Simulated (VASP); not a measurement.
# RbIn3S5 (P2/m) in VASP: single point with LDA

Aim: the single point of RbIn3S5 with LDA.

Program: VASP 6.6.1. These are calculated values, not measurements. Logs are shortened: lines on timing, memory, paths and dates and some standing lists are left out, and cuts for length are marked.

## Step 1: The structure

Symmetry: P2/m, No. 10, monoclinic system. Conventional cell: a = 12.146 Å, b = 3.739 Å, c = 15.128 Å, α = 90.00°, β = 112.38°, γ = 90.00°. Around Rb (site symmetry 2/m) lie 10 S at 3.50 to 3.65 Å and 2 Rb at 3.74 Å. Rb (site symmetry m) has 9 S at 3.35 to 3.60 Å and 2 Rb at 3.74 Å as nearest neighbours. In (site symmetry m) has 6 S at 2.54 to 2.61 Å as nearest neighbours. In (site symmetry 2/m) has 6 S at 2.59 to 2.60 Å as nearest neighbours. In (site symmetry m) has 5 S at 2.52 to 2.59 Å as nearest neighbours. In (site symmetry m) is surrounded by 4 S at 2.43 to 2.48 Å. In (site symmetry m) is surrounded by 6 S at 2.51 to 2.79 Å. S (site symmetry m) has 4 In at 2.58 to 2.95 Å as nearest neighbours.

The cell comes from a database or a generator and needn't be the stable form of this composition.

## Step 2: Single point, LDA

The input, INCAR:

```
SYSTEM = RbIn3S5
PREC     = Accurate       ! precision mode
ENCUT    = 520            ! plane-wave cutoff, eV
EDIFF    = 1E-7           ! SCF threshold, eV
ISMEAR   = -1             ! smearing method
SIGMA    = 0.01           ! smearing width, eV
LREAL    = Auto         
LASPH    = .True.         ! aspherical terms in the spheres
NELM     = 100            ! most SCF steps
ALGO     = Normal         ! electronic algorithm
ISIF     = 2              ! what is computed and relaxed
LWAVE    = .False.        ! write WAVECAR
LCHARG   = .False.        ! write CHGCAR
NBANDS   = 136            ! bands
KPAR     = 4
```

The input, KPOINTS:

```
regular mesh
0
Gamma
  3 7 2
  0 0 0
```

The input, POSCAR:

```
RbIn3S5
1.0
   12.1464523196      0.0000000000      0.0336711346
    0.0000000000      3.7394967335      0.0000000000
   -5.7981794104      0.0000000000     13.9723469533
Rb In S
3 9 15
Direct
    0.5000000000      0.0000000000      0.0000000000
    0.1381223269      0.5000000000      0.4264802062
    0.8618776731      0.5000000000      0.5735197938
    0.1753925991      0.5000000000      0.1665566553
    0.8246074009      0.5000000000      0.8334433447
    0.5000000000      0.5000000000      0.5000000000
    0.4813291770      0.0000000000      0.2852788606
    0.5186708230      0.0000000000      0.7147211394
    0.7799050228      0.5000000000      0.2741067994
    0.2200949772      0.5000000000      0.7258932006
    0.8823559190      0.0000000000      0.0698807800
    0.1176440810      0.0000000000      0.9301192200
    0.2730244159      0.0000000000      0.1032053859
    0.7269755841      0.0000000000      0.8967946141
    0.5591464455      0.5000000000      0.2089232805
    0.4408535545      0.5000000000      0.7910767195
    0.0664636183      0.0000000000      0.2203012965
    0.9335363817      0.0000000000      0.7796987035
    0.6210696999      0.0000000000      0.4583800858
    0.3789303001      0.0000000000      0.5416199142
    0.7647273911      0.5000000000      0.1059825028
    0.2352726089      0.5000000000      0.8940174972
    0.8800787524      0.0000000000      0.3759730918
    0.1199212476      0.0000000000      0.6240269082
    0.3570569422      0.5000000000      0.3221286302
    0.6429430578      0.5000000000      0.6778713698
    0.0000000000      0.5000000000      0.0000000000
```

Potentials or basis: VASP PAW LDA potentials, release 64 (Rb_sv, In_d, S).

Launch:

```
$ cat potpaw_LDA.64/Rb_sv/POTCAR potpaw_LDA.64/In_d/POTCAR potpaw_LDA.64/S/POTCAR > POTCAR
$ mpirun -np 4 vasp_std > vasp.out
```

OUTCAR:

```text
SYSTEM = RbIn3S5
   PREC = Accurate
   ENCUT = 520
   EDIFF = 1E-7
   ISMEAR = -1
   LREAL = Auto
   LASPH = .True.
   NELM = 100
   ISIF = 2

 ion  position               nearest neighbor table
   1  0.500  0.000  0.000-  15 3.50  16 3.50  15 3.50  16 3.50  21 3.53  22 3.53  21 3.53  22 3.53
                            13 3.65  14 3.65  11 4.35  12 4.35   7 4.41   8 4.41   9 4.64  10 4.64
   2  0.138  0.500  0.426-  20 3.35  20 3.35  17 3.45  17 3.45  23 3.48  23 3.48  25 3.57  24 3.60
                            24 3.60   9 4.08   6 4.10   4 4.13  10 4.25   3 4.68
   3  0.862  0.500  0.574-  19 3.35  19 3.35  18 3.45  18 3.45  24 3.48  24 3.48  26 3.57  23 3.60
                            23 3.60  10 4.08   6 4.10   5 4.13   9 4.25   2 4.68
   4  0.175  0.500  0.167-  25 2.54  13 2.59  13 2.59  17 2.59  17 2.59  27 2.61  11 3.79  11 3.79
                            12 3.86  12 3.86   7 3.93   7 3.93   2 4.13
   5  0.825  0.500  0.833-  26 2.54  14 2.59  14 2.59  18 2.59  18 2.59  27 2.61  12 3.79  12 3.79
                            11 3.86  11 3.86   8 3.93   8 3.93   3 4.13
   6  0.500  0.500  0.500-  25 2.59  26 2.59  19 2.60  20 2.60  19 2.60  20 2.60   7 3.68   8 3.68
                             7 3.68   8 3.68   2 4.10   3 4.10
   7  0.481  0.000  0.285-  19 2.52  15 2.56  15 2.56  25 2.59  25 2.59  13 2.95   6 3.68   6 3.68
                             4 3.93   4 3.93   1 4.41
   8  0.519  0.000  0.715-  20 2.52  16 2.56  16 2.56  26 2.59  26 2.59  14 2.95   6 3.68   6 3.68
                             5 3.93   5 3.93   1 4.41
   9  0.780  0.500  0.274-  23 2.43  23 2.43  21 2.48  15 2.48   2 4.08   3 4.25   1 4.64   1 4.64
[... 8 lines left out ...]
  14  0.727  0.000  0.897-  11 2.58   5 2.59   5 2.59   8 2.95   1 3.65
  15  0.559  0.500  0.209-   9 2.48   7 2.56   7 2.56   1 3.50   1 3.50
  16  0.441  0.500  0.791-  10 2.48   8 2.56   8 2.56   1 3.50   1 3.50
  17  0.066  0.000  0.220-  11 2.51   4 2.59   4 2.59   2 3.45   2 3.45
  18  0.934  0.000  0.780-  12 2.51   5 2.59   5 2.59   3 3.45   3 3.45
  19  0.621  0.000  0.458-   7 2.52   6 2.60   6 2.60   3 3.35   3 3.35
  20  0.379  0.000  0.542-   8 2.52   6 2.60   6 2.60   2 3.35   2 3.35
  21  0.765  0.500  0.106-   9 2.48  11 2.54  11 2.54   1 3.53   1 3.53
  22  0.235  0.500  0.894-  10 2.48  12 2.54  12 2.54   1 3.53   1 3.53
  23  0.880  0.000  0.376-   9 2.43   9 2.43   2 3.48   2 3.48   3 3.60   3 3.60
  24  0.120  0.000  0.624-  10 2.43  10 2.43   3 3.48   3 3.48   2 3.60   2 3.60
  25  0.357  0.500  0.322-   4 2.54   6 2.59   7 2.59   7 2.59   2 3.57
  26  0.643  0.500  0.678-   5 2.54   6 2.59   8 2.59   8 2.59   3 3.57
  27  0.000  0.500  0.000-   4 2.61   5 2.61  11 2.79  12 2.79  11 2.79  12 2.79

  LATTYP: Found a simple monoclinic cell.
 ALAT       =    12.1464989893
 B/A-ratio  =     0.3078662203
 C/A-ratio  =     1.2454317725
 COS(beta)  =    -0.3807220560

  Lattice vectors:

 A1 = (  12.1464523196,   0.0000000000,   0.0336711346)
 A2 = (   0.0000000000,   3.7394967335,   0.0000000000)
 A3 = (  -5.7981794104,   0.0000000000,  13.9723469533)

Analysis of symmetry for initial positions (statically):
=====================================================================
 Subroutine PRICEL returns:
 Original cell was already a primitive cell.

 Routine SETGRP: Setting up the symmetry group for a
 simple monoclinic supercell.

 Subroutine GETGRP returns: Found  4 space group operations
 (whereof  4 operations were pure point group operations)
 out of a pool of  4 trial point group operations.

The static configuration has the point symmetry C_2h.

Analysis of symmetry for dynamics (positions and initial velocities):
=====================================================================
 Subroutine PRICEL returns:
 Original cell was already a primitive cell.

 Routine SETGRP: Setting up the symmetry group for a
 simple monoclinic supercell.

 Subroutine GETGRP returns: Found  4 space group operations
 (whereof  4 operations were pure point group operations)
 out of a pool of  4 trial point group operations.

The dynamic configuration has the point symmetry C_2h.

 Subroutine INISYM returns: Found  4 space group operations
 (whereof  4 operations are pure point group operations),
 and found     1 'primitive' translations

----------------------------------------------------------------------------------------

                                     Primitive cell

  volume of cell :     635.3767

  direct lattice vectors                    reciprocal lattice vectors
    12.146452320  0.000000000  0.033671135     0.082233968  0.000000000  0.034125069
     0.000000000  3.739496733  0.000000000     0.000000000  0.267415663  0.000000000
    -5.798179410  0.000000000 13.972346953    -0.000198171  0.000000000  0.071487702

  length of vectors
    12.146498989  3.739496733 15.127635766     0.089033397  0.267415663  0.071487976

  position of ions in fractional coordinates (direct lattice)
     0.500000000  0.000000000  0.000000000
     0.138122327  0.500000000  0.426480206
     0.861877673  0.500000000  0.573519794
     0.175392599  0.500000000  0.166556655
     0.824607401  0.500000000  0.833443345
     0.500000000  0.500000000  0.500000000
[... 19 lines left out ...]
     0.642943058  0.500000000  0.677871370
     0.000000000  0.500000000  0.000000000

  ion indices of the primitive-cell ions
   primitive index   ion index
                 1           1
                 2           2
                 3           3
                 4           4
                 5           5
                 6           6
[... 19 lines left out ...]
                26          26
                27          27

----------------------------------------------------------------------------------------

 KPOINTS: regular mesh

Automatic generation of k-mesh.
 Grid dimensions read from file:
 generate k-points for:    3    7    2

 Generating k-lattice:

  Cartesian coordinates                     Fractional coordinates (reciprocal lattice)
     0.027411323  0.000000000  0.011375023     0.333333333  0.000000000  0.000000000
     0.000000000  0.038202238  0.000000000     0.000000000  0.142857143  0.000000000
    -0.000099085  0.000000000  0.035743851     0.000000000  0.000000000  0.500000000

  Length of vectors
     0.029677799  0.038202238  0.035743988

  Shift w.r.t. Gamma in fractional coordinates (k-lattice)
     0.000000000  0.000000000  0.000000000

 Subroutine IBZKPT returns following result:
 ===========================================

 Found     16 irreducible k-points:

 Following reciprocal coordinates:
            Coordinates               Weight
  0.000000  0.000000  0.000000      1.000000
  0.333333  0.000000  0.000000      2.000000
  0.000000  0.142857  0.000000      2.000000
  0.333333  0.142857  0.000000      4.000000
  0.000000  0.285714  0.000000      2.000000
  0.333333  0.285714  0.000000      4.000000
[... 8 lines left out ...]
  0.000000  0.428571  0.500000      2.000000
  0.333333  0.428571  0.500000      4.000000
   k-points           NKPTS =     16   k-points in BZ     NKDIM =     16   number of bands    NBANDS=    136
   number of dos      NEDOS =    301   number of ions     NIONS =     27
   total plane-waves  NPLWV = 302400
   dimension x,y,z NGX =    90 NGY =   28 NGZ =  120
   dimension x,y,z NGXF=   180 NGYF=   56 NGZF=  240
   ions per type =               3   9  15
   NGX,Y,Z   is equivalent  to a cutoff of  12.32, 12.45, 13.19 a.u.
   NGXF,Y,Z  is equivalent  to a cutoff of  24.64, 24.90, 26.37 a.u.
 SYSTEM =  RbIn3S5
   PREC   = accura    normal or accurate (medium, high low for compatibility)
   ISTART =      0    job   : 0-new  1-cont  2-samecut
   ICHARG =      2    charge: 1-file 2-atom 10-const
   ISPIN  =      1    spin polarized calculation?
   LNONCOLLINEAR =      F non collinear calculations
   LSORBIT =      F    spin-orbit coupling
   LASPH  =      T    aspherical Exc in radial PAW
   ENCUT  =  520.0 eV  38.22 Ry    6.18 a.u.  22.58  6.95 28.13*2*pi/ulx,y,z
   NELM   =    100;   NELMIN=  2; NELMDL= -5     # of ELM steps
   EDIFF  = 0.1E-06   stopping-criterion for ELM
   LREAL  =      T    real-space projection
   EDIFFG = 0.1E-05   stopping-criterion for IOM
   NSW    =      0    number of steps for IOM
   IBRION =     -1    ionic relax: 0-MD 1-quasi-New 2-CG
   NFREE  =      0    steps in history (QN), initial steepest desc. (CG)
   ISIF   =      2    stress and relaxation
   ISYM   =      2    0-nonsym 1-usesym 2-fastsym
   POTIM  = 0.5000    time-step for ionic-motion
   TEBEG  =    0.0;   TEEND  =   0.0 temperature during run
   PSTRESS=    0.0 pullay stress
   NELECT =     234.0000    total number of electrons
   NUPDOWN=      -1.0000    fix difference up-down
   EMIN   =  10.00;   EMAX   =-10.00  energy-range for DOS
   EFERMI =   0.00;   METHOD = LEGACY
   ISMEAR =    -1;   SIGMA  =   0.01  broadening in eV -4-tet -1-fermi 0-gaus
   EFERMI_NEDOS =   21; number of points for ismear=-14 and -15
   IALGO  =     38    algorithm
   IMIX   =      4    mixing-type and parameters
     AMIX     =   0.40;   BMIX     =  1.00
     AMIX_MAG =   1.60;   BMIX_MAG =  1.00
  volume/ion in A,a.u.               =      23.53       158.80
  Fermi-wavevector in a.u.,A,eV,Ry     =   1.173464  2.217525 18.735457  1.377017
  Thomas-Fermi vector in A             =   2.309876
   LORBIT       =      0    0 simple, 1 ext, 2 COOP (PROOUT), +10 PAW based schemes
   GGA     = CA    functional components
   LHFCALC =     F    Hartree Fock is set to
   AEXX    =    0.0000 exact exchange contribution
   IVDW    =     0    specifies the selected vdW correction
   LEPSILON=     F    determine dielectric tensor
   LRPA    =     F    only Hartree local field effects (RPA)
 non-spin polarized calculation
  energy-cutoff  :      520.00
  volume of cell :      635.38
 maximum number of plane-waves:     17163
 NGX is ok and might be reduce to    90
   NGX = 45   NGY = 13   NGZ = 57

 number of electron     234.0000037 magnetization

 Free energy of the ion-electron system (eV)
  ---------------------------------------------------
  ext. energy  EPLUGINS =         0.00000000
  ---------------------------------------------------
  free energy    TOTEN  =      -123.31313099 eV

  energy without entropy =     -123.31313099  energy(sigma->0) =     -123.31313099

 E-fermi :   4.2724     XC(G=0):  -9.8376

 val. band max:        4.0199341928   @ k =   0.0000   0.0000   0.0000
 cond. band min:       5.1717132468   @ k =   0.0000   0.0000   0.0000
 fundamental gap:      1.1517790540
 Fermi energy:         4.2724159617

 k-point     1 :       0.0000    0.0000    0.0000
  band No.  band energies     occupation
      1     -21.8388      2.00000
      2     -21.7583      2.00000
      3     -21.7557      2.00000
      4     -10.3267      2.00000
      5     -10.2323      2.00000
      6     -10.1910      2.00000
[... 2101 lines left out ...]
    128       8.2475      0.00000
    129       8.2897      0.00000
 [bands above 129 left out]

------------------------ aborting loop because EDIFF is reached ----------------------------------------

  FORCE on cell =-STRESS in cart. coord.  units (eV):
  Direction    XX          YY          ZZ          XY          YZ          ZX
  --------------------------------------------------------------------------------------
  -------------------------------------------------------------------------------------
  Total        0.0988355      0.1198287      0.0512869      0.0000000      0.0000000      0.0171407
  in kB        0.2492255      0.3021621      0.1293260      0.0000000      0.0000000      0.0432222
  external PRESSURE =       0.2269045 kB  Pullay stress =       0.0000000 kB

 VOLUME and BASIS-vectors are now :
 -----------------------------------------------------------------------------
  energy-cutoff  :      520.00
  volume of cell :      635.38
      direct lattice vectors                 reciprocal lattice vectors
    12.146452320  0.000000000  0.033671135     0.082233968  0.000000000  0.034125069
     0.000000000  3.739496733  0.000000000     0.000000000  0.267415663  0.000000000
    -5.798179410  0.000000000 13.972346953    -0.000198171  0.000000000  0.071487702

 POSITION                                       TOTAL-FORCE (eV/Angst)
 -----------------------------------------------------------------------------------
      6.07323      0.00000      0.01684        -0.000000      0.000000     -0.000000
     -0.79511      1.86975      5.96358        -0.004668     -0.000000      0.003022
      7.14339      1.86975      8.04244         0.004668      0.000000     -0.003022
      1.16467      1.86975      2.33309         0.015953      0.000000      0.008901
      5.18360      1.86975     11.67293        -0.015953      0.000000     -0.008901
      3.17414      1.86975      7.00301        -0.000000      0.000000     -0.000000
[... 19 lines left out ...]
      3.87906      1.86975      9.49310         0.017155      0.000000      0.002122
      0.00000      1.86975      0.00000         0.000000      0.000000     -0.000000
 -----------------------------------------------------------------------------------
    total drift:                                0.000000      0.000000     -0.000000

  FREE ENERGIE OF THE ION-ELECTRON SYSTEM (eV)
  ---------------------------------------------------
  free  energy   TOTEN  =      -123.3131309948 eV

  energy  without entropy=     -123.3131309948  energy(sigma->0) =     -123.31313099
```

It took 12 min on 4 MPI ranks of Intel Xeon Platinum 8488C (Sapphire Rapids), shared host; peak memory 1 GiB.

What came out:

```
Free energy            : -123.3131 eV
Pressure               : 0.0 GPa
Largest force          : 0.018 eV/Å
Band gap on the k mesh : 1.15 eV, direct
```

Forces in eV/Å, atoms in the order of the input:
```
Rb   0.000  0.000  0.000
Rb  -0.005  0.000  0.003
Rb   0.005  0.000 -0.003
In   0.016  0.000  0.009
In  -0.016  0.000 -0.009
In   0.000  0.000  0.000
In  -0.012  0.000  0.010
In   0.012  0.000 -0.010
In  -0.003  0.000 -0.012
In   0.003  0.000  0.012
In  -0.006  0.000  0.004
In   0.006  0.000 -0.004
S    0.012  0.000 -0.003
S   -0.012  0.000  0.003
S    0.005  0.000 -0.004
S   -0.005  0.000  0.004
S   -0.004  0.000 -0.002
S    0.004  0.000  0.002
S    0.000  0.000  0.005
S    0.000  0.000 -0.005
S   -0.005  0.000  0.004
S    0.005  0.000 -0.004
S   -0.006  0.000 -0.013
S    0.006  0.000  0.013
S   -0.017  0.000 -0.002
S    0.017  0.000  0.002
S    0.000  0.000  0.000
```

Caveat: spin-orbit coupling is left out, which moves the levels of the heavy elements; an odd mesh through Γ misses points on the zone boundary, where band edges often lie.
